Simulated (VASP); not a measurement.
# YMg3 in VASP: a series of runs, part 2 of 2

VASP 6.6.1.

### 5 Single point, r2SCAN (strained)

POSCAR

```
YMg3
1.0
    4.8327114615      0.0000000000      0.0000000000
    0.0000000000      4.8327114615      0.0000000000
    0.0000000000      0.0000000000      4.5530602211
Y Mg
1 3
Direct
    0.0000000000      0.0000000000      0.5000000000
    0.0000000000      0.5000000000      0.0000000000
    0.5000000000      0.0000000000      0.0000000000
    0.5000000000      0.5000000000      0.5000000000
```

INCAR.step1

```
  PREC = Accurate
  ENCUT = 520
  ISMEAR = 0
  SIGMA = 0.1
  LREAL = False
  LASPH = True
  NELM = 100
  NBANDS = 16
  GGA = PE
  ALGO = Normal
  EDIFF = 1E-4
  LWAVE = True
  LCHARG = False
```

INCAR.step2

```
  PREC = Accurate
  ENCUT = 520
  EDIFF = 1E-6
  ISMEAR = 0
  SIGMA = 0.1
  LREAL = False
  LASPH = True
  NELM = 100
  ALGO = Normal
  ISIF = 2
  LWAVE = False
  LCHARG = False
  METAGGA = R2SCAN
  LMIXTAU = True
  NBANDS = 16
  ISTART = 1
```

KPOINTS

```
Automatic mesh
0
Gamma
  10 10 10
```

Potentials or basis: VASP PAW PBE potentials, release 64 (Y_sv, Mg).

On the command line:

```
$ cat potpaw_PBE.64/Y_sv/POTCAR potpaw_PBE.64/Mg/POTCAR > POTCAR
$ cp INCAR.step1 INCAR
$ mpirun -np 1 vasp_std > vasp.out
$ cp INCAR.step2 INCAR
$ mpirun -np 1 vasp_std > vasp.out
```

OUTCAR:

```text
PREC = Accurate
   ENCUT = 520
   EDIFF = 1E-6
   ISMEAR = 0
   LREAL = False
   LASPH = True
   NELM = 100
   ISIF = 2
   METAGGA = R2SCAN
   ISTART = 1

 ion  position               nearest neighbor table
   1  0.000  0.000  0.500-   2 3.32   3 3.32   2 3.32   3 3.32   2 3.32   2 3.32   3 3.32   3 3.32
                             4 3.42   4 3.42   4 3.42   4 3.42
   2  0.000  0.500  0.000-   1 3.32   4 3.32   1 3.32   4 3.32   1 3.32   1 3.32   4 3.32   4 3.32
                             3 3.42   3 3.42   3 3.42   3 3.42
[... 663 lines left out ...]
  --------------------------------------------------------------------------------------
  -------------------------------------------------------------------------------------
  Total       -1.3469133     -1.3469133     -1.2551600      0.0000000      0.0000000      0.0000000
  in kB      -20.2938801    -20.2938801    -18.9114373      0.0000000      0.0000000      0.0000000
  external PRESSURE =     -19.8330658 kB  Pullay stress =       0.0000000 kB

 VOLUME and BASIS-vectors are now :
 -----------------------------------------------------------------------------
  energy-cutoff  :      520.00
  volume of cell :      106.34
      direct lattice vectors                 reciprocal lattice vectors
     4.832711461  0.000000000  0.000000000     0.206923175  0.000000000  0.000000000
     0.000000000  4.832711461  0.000000000     0.000000000  0.206923175  0.000000000
     0.000000000  0.000000000  4.553060221     0.000000000  0.000000000  0.219632500

 POSITION                                       TOTAL-FORCE (eV/Angst)
 -----------------------------------------------------------------------------------
      0.00000      0.00000      2.27653         0.000000      0.000000      0.000000
      0.00000      2.41636      0.00000         0.000000      0.000000      0.000000
      2.41636      0.00000      0.00000         0.000000      0.000000      0.000000
      2.41636      2.41636      2.27653         0.000000      0.000000      0.000000
 -----------------------------------------------------------------------------------
    total drift:                                0.000000     -0.000000      0.000000

  FREE ENERGIE OF THE ION-ELECTRON SYSTEM (eV)
  ---------------------------------------------------
  free  energy   TOTEN  =       -33.0072601915 eV

  energy  without entropy=      -32.9931545569  energy(sigma->0) =      -33.00020737
```

OUTCAR.step1:

```text
PREC = Accurate
   ENCUT = 520
   ISMEAR = 0
   LREAL = False
   LASPH = True
[... 689 lines left out ...]
      0.00000      0.00000      2.27653         0.000000      0.000000      0.000000
      0.00000      2.41636      0.00000         0.000000      0.000000      0.000000
      2.41636      0.00000      0.00000         0.000000      0.000000      0.000000
      2.41636      2.41636      2.27653         0.000000      0.000000      0.000000
 -----------------------------------------------------------------------------------
    total drift:                                0.000000     -0.000000      0.000000

  FREE ENERGIE OF THE ION-ELECTRON SYSTEM (eV)
  ---------------------------------------------------
  free  energy   TOTEN  =       -11.2287478917 eV

  energy  without entropy=      -11.2128873056  energy(sigma->0) =      -11.22081760
```

OSZICAR.step1:

```text
N       E                     dE             d eps       ncg     rms          rms(c)
DAV:   1     0.429649438438E+02    0.42965E+02   -0.67608E+03  4040   0.843E+02
DAV:   2    -0.874124922098E+01   -0.51706E+02   -0.49734E+02  5744   0.175E+02
DAV:   3    -0.114627668672E+02   -0.27215E+01   -0.26779E+01  6176   0.270E+01
DAV:   4    -0.115688828474E+02   -0.10612E+00   -0.10605E+00  5448   0.447E+00
DAV:   5    -0.115702695765E+02   -0.13867E-02   -0.13866E-02  5696   0.492E-01    0.231E+01
DAV:   6    -0.112937618272E+02    0.27651E+00   -0.44402E-01  4552   0.327E+00    0.157E+01
DAV:   7    -0.112472762405E+02    0.46486E-01   -0.51863E-01  5776   0.345E+00    0.131E+00
DAV:   8    -0.112291535088E+02    0.18123E-01   -0.11823E-01  4368   0.193E+00    0.300E-01
DAV:   9    -0.112290113363E+02    0.14217E-03   -0.10153E-02  4736   0.577E-01    0.117E-01
DAV:  10    -0.112287522547E+02    0.25908E-03   -0.11892E-03  5120   0.185E-01    0.595E-02
DAV:  11    -0.112287478917E+02    0.43631E-05   -0.10382E-04  3608   0.676E-02
   1 F= -.11228748E+02 E0= -.11220818E+02  d E =-.158606E-01
```

Wall time 5.2 min (1 thread of Intel Xeon 6975P-C (Granite Rapids), shared host); peak memory 0.4 GiB.

Results:

- Free energy: -33.0073 eV
- Pressure: -2.0 GPa
- Band gap on the k mesh: zero (an odd number of electrons rules out a gap without spin polarisation)

Stress tensor (GPa, compression positive):
```
-2.03  0.00  0.00
 0.00 -2.03  0.00
 0.00  0.00 -1.89
```

Caveat: the cell differs from its parent crystal (strained); the PAW data sets were made with another functional, which shifts forces and pressure a little.

### 6 Overview

```tsv
level	cell	k mesh	gap on the mesh (eV)	pressure (GPa)
PBEsol	a = 4.922, b = 4.922, c = 4.504 Å, 4 atoms, strained	10 × 10 × 10	none	-3.4
PBEsol	a = 4.803, b = 4.803, c = 3.894 Å, 4 atoms, strained	10 × 10 × 10	none	4.7
PBEsol	a = 4.876, b = 4.876, c = 4.188 Å, angles 91.1, 91.1, 90.4°, 4 atoms, strained and its atoms moved	8 × 8 × 10	none	-0.2
r2SCAN	a = 4.833, b = 4.833, c = 4.553 Å, 4 atoms, strained	10 × 10 × 10	none	-2.0
```

Alike in all rows: task single point; potentials or basis VASP PAW PBE potentials, release 64 (Y_sv, Mg); no spin polarisation; cutoff (eV) 520; smearing gaussian 0.1 eV.

Caveats: the PAW data sets were made with another functional, which shifts forces and pressure a little; the cell stands under tension (at least some runs); the cell stands under pressure (at least some runs).

Total energies depend on the potentials used, so only differences within one code and one set of settings carry meaning.
